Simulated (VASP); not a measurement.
# LaSiNi4 (Cmmm) in VASP: single point with PBEsol

Aim: the single point of LaSiNi4 with PBEsol.

Everything below comes from runs of VASP 6.6.1. Logs are shortened: lines on timing, memory, paths and dates and some standing lists are left out, and cuts for length are marked.

**1. The cell of the first run**

It takes space group Cmmm (No. 65, orthorhombic). The conventional cell has a = 5.160 Å, b = 8.185 Å, c = 3.939 Å, α = 90.00°, β = 90.00°, γ = 90.00°. La (site symmetry mmm) has 14 Ni at 2.79 to 3.12 Å and 4 Si at 3.25 Å within 3.7 Å. Ni (site symmetry m2m) has 2 Si at 2.36 Å and 7 Ni at 2.47 to 2.98 Å and 3 La at 2.79 to 2.89 Å within 3.1 Å. Ni (site symmetry 2/m) has 2 Si at 2.42 Å and 6 Ni at 2.47 to 2.58 Å and 4 La at 3.12 Å within 3.2 Å. Within 3.1 Å of Si (site symmetry mmm) lie 8 Ni at 2.36 to 2.42 Å.

**2. Single point, PBEsol**

File INCAR:

```
SYSTEM = LaSiNi4
ALGO     = Fast           ! electronic algorithm
EDIFF    = 1E-6           ! SCF threshold, eV
ENCUT    = 520            ! plane-wave cutoff, eV
GGA      = PS             ! functional
ISIF     = 2              ! what is computed and relaxed
ISMEAR   = 0              ! smearing method
LASPH    = .TRUE.         ! aspherical terms in the spheres
LCHARG   = .FALSE.        ! write CHGCAR
LREAL    = .FALSE.        ! projectors in reciprocal space
LWAVE    = .FALSE.        ! write WAVECAR
NBANDS   = 36             ! bands
NELM     = 100            ! most SCF steps
PREC     = Accurate       ! precision mode
SIGMA    = 0.05           ! smearing width, eV
```

File KPOINTS:

```
k-points
0
G
  8 8 8
  0 0 0
```

File POSCAR:

```
LaSiNi4
1.0
    2.5799292072     -4.0927194269      0.0000000000
    2.5799292072      4.0927194269      0.0000000000
    0.0000000000      0.0000000000      3.9387413493
La Ni Si
1 4 1
Direct
    0.0000000000      0.0000000000      0.0000000000
    0.3411627044      0.6588372956      0.0000000000
    0.6588372956      0.3411627044      0.0000000000
    0.5000000000      0.0000000000      0.5000000000
    0.0000000000      0.5000000000      0.5000000000
    0.5000000000      0.5000000000      0.5000000000
```

Potentials or basis: VASP PAW PBE potentials, release 64 (La, Ni, Si).

On the command line:

```
cat potpaw_PBE.64/La/POTCAR potpaw_PBE.64/Ni/POTCAR potpaw_PBE.64/Si/POTCAR > POTCAR
mpirun -np 1 vasp_std > vasp.out
```

OUTCAR:

```text
SYSTEM = LaSiNi4
   EDIFF = 1E-6
   ENCUT = 520
   GGA = PS
   ISIF = 2
   ISMEAR = 0
   LASPH = .TRUE.
   LREAL = .FALSE.
   NELM = 100
   PREC = Accurate

 ion  position               nearest neighbor table
   1  0.000  0.000  0.000-   2 2.79   3 2.79   3 2.89   2 2.89   3 2.89   2 2.89   4 3.12   5 3.12
                             4 3.12   5 3.12   5 3.12   5 3.12   4 3.12   4 3.12   6 3.25   6 3.25
   2  0.341  0.659  0.000-   6 2.36   6 2.36   4 2.47   4 2.47   5 2.47   5 2.47   3 2.60   1 2.79
                             1 2.89   1 2.89   3 2.98   3 2.98
   3  0.659  0.341  0.000-   6 2.36   6 2.36   4 2.47   4 2.47   5 2.47   5 2.47   2 2.60   1 2.79
                             1 2.89   1 2.89   2 2.98   2 2.98
   4  0.500  0.000  0.500-   6 2.42   6 2.42   2 2.47   2 2.47   3 2.47   3 2.47   5 2.58   5 2.58
                             1 3.12   1 3.12   1 3.12   1 3.12
   5  0.000  0.500  0.500-   6 2.42   6 2.42   2 2.47   2 2.47   3 2.47   3 2.47   4 2.58   4 2.58
                             1 3.12   1 3.12   1 3.12   1 3.12
   6  0.500  0.500  0.500-   2 2.36   3 2.36   2 2.36   3 2.36   4 2.42   5 2.42   4 2.42   5 2.42
                             1 3.25   1 3.25   1 3.25   1 3.25

  LATTYP: Found a base centered orthorhombic cell.
 ALAT       =     5.1598584144
 B/A-ratio  =     1.5863688878
 C/A-ratio  =     0.7633429123

  Lattice vectors:

 A1 = (   2.5799292072,  -4.0927194269,   0.0000000000)
 A2 = (   2.5799292072,   4.0927194269,   0.0000000000)
 A3 = (   0.0000000000,   0.0000000000,   3.9387413493)

Analysis of symmetry for initial positions (statically):
=====================================================================
 Subroutine PRICEL returns:
 Original cell was already a primitive cell.

 Routine SETGRP: Setting up the symmetry group for a
 base centered orthorhombic supercell.

 Subroutine GETGRP returns: Found  8 space group operations
 (whereof  8 operations were pure point group operations)
 out of a pool of  8 trial point group operations.

The static configuration has the point symmetry D_2h.

Analysis of symmetry for dynamics (positions and initial velocities):
=====================================================================
 Subroutine PRICEL returns:
 Original cell was already a primitive cell.

 Routine SETGRP: Setting up the symmetry group for a
 base centered orthorhombic supercell.

 Subroutine GETGRP returns: Found  8 space group operations
 (whereof  8 operations were pure point group operations)
 out of a pool of  8 trial point group operations.

The dynamic configuration has the point symmetry D_2h.

 Subroutine INISYM returns: Found  8 space group operations
 (whereof  8 operations are pure point group operations),
 and found     1 'primitive' translations

----------------------------------------------------------------------------------------

                                     Primitive cell

  volume of cell :      83.1778

  direct lattice vectors                    reciprocal lattice vectors
     2.579929207 -4.092719427  0.000000000     0.193803767 -0.122168160  0.000000000
     2.579929207  4.092719427  0.000000000     0.193803767  0.122168160  0.000000000
     0.000000000  0.000000000  3.938741349     0.000000000  0.000000000  0.253888212

  length of vectors
     4.838014781  4.838014781  3.938741349     0.229095961  0.229095961  0.253888212

  position of ions in fractional coordinates (direct lattice)
     0.000000000  0.000000000  0.000000000
     0.341162704  0.658837296  0.000000000
     0.658837296  0.341162704  0.000000000
     0.500000000  0.000000000  0.500000000
     0.000000000  0.500000000  0.500000000
     0.500000000  0.500000000  0.500000000

  ion indices of the primitive-cell ions
   primitive index   ion index
                 1           1
                 2           2
                 3           3
                 4           4
                 5           5
                 6           6

----------------------------------------------------------------------------------------

 KPOINTS: k-points

Automatic generation of k-mesh.
 Grid dimensions read from file:
 generate k-points for:    8    8    8

 Generating k-lattice:

  Cartesian coordinates                     Fractional coordinates (reciprocal lattice)
     0.024225471 -0.015271020  0.000000000     0.125000000  0.000000000  0.000000000
     0.024225471  0.015271020  0.000000000     0.000000000  0.125000000  0.000000000
     0.000000000  0.000000000  0.031736027     0.000000000  0.000000000  0.125000000

  Length of vectors
     0.028636995  0.028636995  0.031736027

  Shift w.r.t. Gamma in fractional coordinates (k-lattice)
     0.000000000  0.000000000  0.000000000

 Subroutine IBZKPT returns following result:
 ===========================================

 Found    105 irreducible k-points:

 Following reciprocal coordinates:
            Coordinates               Weight
  0.000000  0.000000  0.000000      1.000000
  0.125000  0.000000  0.000000      4.000000
  0.250000  0.000000  0.000000      4.000000
  0.375000  0.000000  0.000000      4.000000
  0.500000  0.000000  0.000000      2.000000
  0.125000  0.125000  0.000000      2.000000
[... 16 lines left out ...]
  0.125000  0.000000  0.125000      8.000000
  0.250000  0.000000  0.125000      8.000000
 [... further k-points ...]
   k-points           NKPTS =    105   k-points in BZ     NKDIM =    105   number of bands    NBANDS=     36
   number of dos      NEDOS =    301   number of ions     NIONS =      6
   total plane-waves  NPLWV =  38880
   dimension x,y,z NGX =    36 NGY =   36 NGZ =   30
   dimension x,y,z NGXF=    72 NGYF=   72 NGZF=   60
   ions per type =               1   4   1
   NGX,Y,Z   is equivalent  to a cutoff of  12.37, 12.37, 12.66 a.u.
   NGXF,Y,Z  is equivalent  to a cutoff of  24.74, 24.74, 25.32 a.u.
 SYSTEM =  LaSiNi4
   PREC   = accura    normal or accurate (medium, high low for compatibility)
   ISTART =      0    job   : 0-new  1-cont  2-samecut
   ICHARG =      2    charge: 1-file 2-atom 10-const
   ISPIN  =      1    spin polarized calculation?
   LNONCOLLINEAR =      F non collinear calculations
   LSORBIT =      F    spin-orbit coupling
   LASPH  =      T    aspherical Exc in radial PAW
   ENCUT  =  520.0 eV  38.22 Ry    6.18 a.u.   9.00  9.00  7.32*2*pi/ulx,y,z
   NELM   =    100;   NELMIN=  2; NELMDL= -5     # of ELM steps
   EDIFF  = 0.1E-05   stopping-criterion for ELM
   LREAL  =      F    real-space projection
   EDIFFG = 0.1E-04   stopping-criterion for IOM
   NSW    =      0    number of steps for IOM
   IBRION =     -1    ionic relax: 0-MD 1-quasi-New 2-CG
   NFREE  =      0    steps in history (QN), initial steepest desc. (CG)
   ISIF   =      2    stress and relaxation
   ISYM   =      2    0-nonsym 1-usesym 2-fastsym
   POTIM  = 0.5000    time-step for ionic-motion
   TEBEG  =    0.0;   TEEND  =   0.0 temperature during run
   PSTRESS=    0.0 pullay stress
   NELECT =      55.0000    total number of electrons
   NUPDOWN=      -1.0000    fix difference up-down
   EMIN   =  10.00;   EMAX   =-10.00  energy-range for DOS
   EFERMI =   0.00;   METHOD = LEGACY
   ISMEAR =     0;   SIGMA  =   0.05  broadening in eV -4-tet -1-fermi 0-gaus
   EFERMI_NEDOS =   21; number of points for ismear=-14 and -15
   IALGO  =     68    algorithm
   IMIX   =      4    mixing-type and parameters
     AMIX     =   0.40;   BMIX     =  1.00
     AMIX_MAG =   1.60;   BMIX_MAG =  1.00
  volume/ion in A,a.u.               =      13.86        93.55
  Fermi-wavevector in a.u.,A,eV,Ry     =   1.426242  2.695207 27.676525  2.034167
  Thomas-Fermi vector in A             =   2.546540
   LORBIT       =      0    0 simple, 1 ext, 2 COOP (PROOUT), +10 PAW based schemes
   GGA     = PS    functional components
   LHFCALC =     F    Hartree Fock is set to
   AEXX    =    0.0000 exact exchange contribution
   IVDW    =     0    specifies the selected vdW correction
   LEPSILON=     F    determine dielectric tensor
   LRPA    =     F    only Hartree local field effects (RPA)
 non-spin polarized calculation
 RMM-DIIS sequential band-by-band and
 Gauss-broadening in eV      SIGMA  =   0.05
  energy-cutoff  :      520.00
  volume of cell :       83.18
 maximum number of plane-waves:      2262
   NGX = 17   NGY = 17   NGZ = 15

 number of electron      54.9999995 magnetization

 Free energy of the ion-electron system (eV)
  ---------------------------------------------------
  ext. energy  EPLUGINS =         0.00000000
  ---------------------------------------------------
  free energy    TOTEN  =       -39.05224425 eV

  energy without entropy =      -39.04653583  energy(sigma->0) =      -39.04939004

 E-fermi :  10.0884     XC(G=0): -12.3782

 val. band max:       10.0866130300   @ k =   0.1250   0.0000   0.5000
 cond. band min:      10.0899746778   @ k =  -0.3750   0.2500   0.5000
 fundamental gap:      0.0033616478
 Fermi energy:        10.0884499052

 k-point     1 :       0.0000    0.0000    0.0000
  band No.  band energies     occupation
      1     -21.5361      2.00000
      2      -5.6039      2.00000
      3      -5.5293      2.00000
      4      -5.1815      2.00000
      5      -0.1624      2.00000
      6       5.5516      2.00000
[... 28 lines left out ...]
     35      13.4214      0.00000
     36      13.6407      0.00000

 k-point     2 :       0.1250    0.0000    0.0000
  band No.  band energies     occupation
      1     -21.5348      2.00000
      2      -5.6400      2.00000
      3      -5.5405      2.00000
      4      -5.1809      2.00000
      5      -0.0097      2.00000
      6       5.1425      2.00000
[... 28 lines left out ...]
     35      13.4048      0.00000
     36      13.6074      0.00000

 k-point     3 :       0.2500    0.0000    0.0000
  band No.  band energies     occupation
      1     -21.5315      2.00000
      2      -5.7328      2.00000
      3      -5.5566      2.00000
      4      -5.1796      2.00000
      5       0.3902      2.00000
      6       4.4789      2.00000
[... 28 lines left out ...]
     35      13.3955      0.00000
     36      13.6022      0.00000

 k-point     4 :       0.3750    0.0000    0.0000
  band No.  band energies     occupation
      1     -21.5283      2.00000
      2      -5.8230      2.00000
      3      -5.5686      2.00000
      4      -5.1782      2.00000
      5       0.8665      2.00000
      6       3.8910      2.00000
[... 28 lines left out ...]
     35      13.4003      0.00000
     36      13.5783      0.00000

 k-point     5 :       0.5000    0.0000    0.0000
  band No.  band energies     occupation
      1     -21.5269      2.00000
      2      -5.8590      2.00000
      3      -5.5732      2.00000
      4      -5.1776      2.00000
      5       1.1070      2.00000
      6       3.6278      2.00000
[... 655 lines left out ...]
 k-point    22 :       0.0000    0.0000    0.1250
  band No.  band energies     occupation
      1     -21.5296      2.00000
      2      -5.5910      2.00000
      3      -5.5217      2.00000
      4      -5.2952      2.00000
      5       0.0053      2.00000
      6       5.4019      2.00000
[... 28 lines left out ...]
     35      13.3871      0.00000
     36      13.5454      0.00000

 k-point    23 :       0.1250    0.0000    0.1250
  band No.  band energies     occupation
      1     -21.5283      2.00000
      2      -5.6254      2.00000
      3      -5.5322      2.00000
      4      -5.2916      2.00000
      5       0.1435      2.00000
      6       5.1937      2.00000
[... 28 lines left out ...]
     35      13.4882      0.00000
     36      13.5460      0.00000

 k-point    24 :       0.2500    0.0000    0.1250
  band No.  band energies     occupation
      1     -21.5252      2.00000
      2      -5.7133      2.00000
      3      -5.5468      2.00000
      4      -5.2845      2.00000
      5       0.5025      2.00000
      6       4.5808      2.00000
[... 28 lines left out ...]
     35      13.3697      0.00000
     36      13.4965      0.00000

 [... further k-points ...]
[... 5 lines left out ...]
  --------------------------------------------------------------------------------------
  -------------------------------------------------------------------------------------
  Total        0.0565735     -0.0415816      0.1112323     -0.0000000      0.0000000      0.0000000
  in kB        1.0897235     -0.8009480      2.1425671     -0.0000000      0.0000000      0.0000000
  external PRESSURE =       0.8104475 kB  Pullay stress =       0.0000000 kB

 VOLUME and BASIS-vectors are now :
 -----------------------------------------------------------------------------
  energy-cutoff  :      520.00
  volume of cell :       83.18
      direct lattice vectors                 reciprocal lattice vectors
     2.579929207 -4.092719427  0.000000000     0.193803767 -0.122168160  0.000000000
     2.579929207  4.092719427  0.000000000     0.193803767  0.122168160  0.000000000
     0.000000000  0.000000000  3.938741349     0.000000000  0.000000000  0.253888212

 POSITION                                       TOTAL-FORCE (eV/Angst)
 -----------------------------------------------------------------------------------
      0.00000      0.00000      0.00000        -0.000000     -0.000000      0.000000
      2.57993      1.30015      0.00000        -0.000000     -0.000914     -0.000000
      2.57993     -1.30015      0.00000        -0.000000      0.000914      0.000000
      1.28996     -2.04636      1.96937         0.000000     -0.000000      0.000000
      1.28996      2.04636      1.96937        -0.000000     -0.000000      0.000000
      2.57993      0.00000      1.96937        -0.000000      0.000000      0.000000
 -----------------------------------------------------------------------------------
    total drift:                               -0.000000     -0.000000      0.000000

  FREE ENERGIE OF THE ION-ELECTRON SYSTEM (eV)
  ---------------------------------------------------
  free  energy   TOTEN  =       -39.0522442451 eV

  energy  without entropy=      -39.0465358272  energy(sigma->0) =      -39.04939004
```

It took 18 min on 1 thread of Intel Xeon Platinum 8259CL at 2.50GHz (Skylake/Cascade Lake), shared host; peak memory 0.43 GiB.

Results:

```yaml
Free_energy: -39.0522 eV
Pressure: 0.1 GPa
Band_gap_on_the_k_mesh: zero (an odd number of electrons rules out a gap without spin polarisation)
```

Levels at points of the mesh, in eV from the Fermi level:
| k point | band 24 | band 25 | band 26 | band 27 | band 28 | band 29 | band 30 | band 31 |
| --- | --- | --- | --- | --- | --- | --- | --- | --- |
| (0.00, 0.00, 0.00) | -0.83 | -0.49 | -0.28 | -0.27 | -0.24 | -0.13 | 0.58 | 1.42 |
| (0.50, 0.00, 0.00) | -0.99 | -0.98 | -0.92 | -0.62 | -0.30 | 1.04 | 2.39 | 2.92 |
| (0.50, 0.50, 0.00) | -1.15 | -1.07 | -0.78 | -0.20 | 0.74 | 1.86 | 2.24 | 2.94 |
| (0.00, 0.00, 0.50) | -1.04 | -0.97 | -0.81 | -0.72 | -0.50 | -0.29 | -0.18 | 0.61 |
| (0.50, 0.00, 0.50) | -1.14 | -1.07 | -1.02 | -0.69 | -0.60 | 0.74 | 0.82 | 1.91 |
| (0.50, 0.50, 0.50) | -0.79 | -0.71 | -0.59 | -0.32 | -0.31 | 0.92 | 1.64 | 1.77 |

Caveat: the PAW data sets were made with another functional, which shifts forces and pressure a little; spin-orbit coupling is left out, which moves the levels of the heavy elements. Spin polarisation is off, so any magnetic state and its effect on volume and gap are missing.
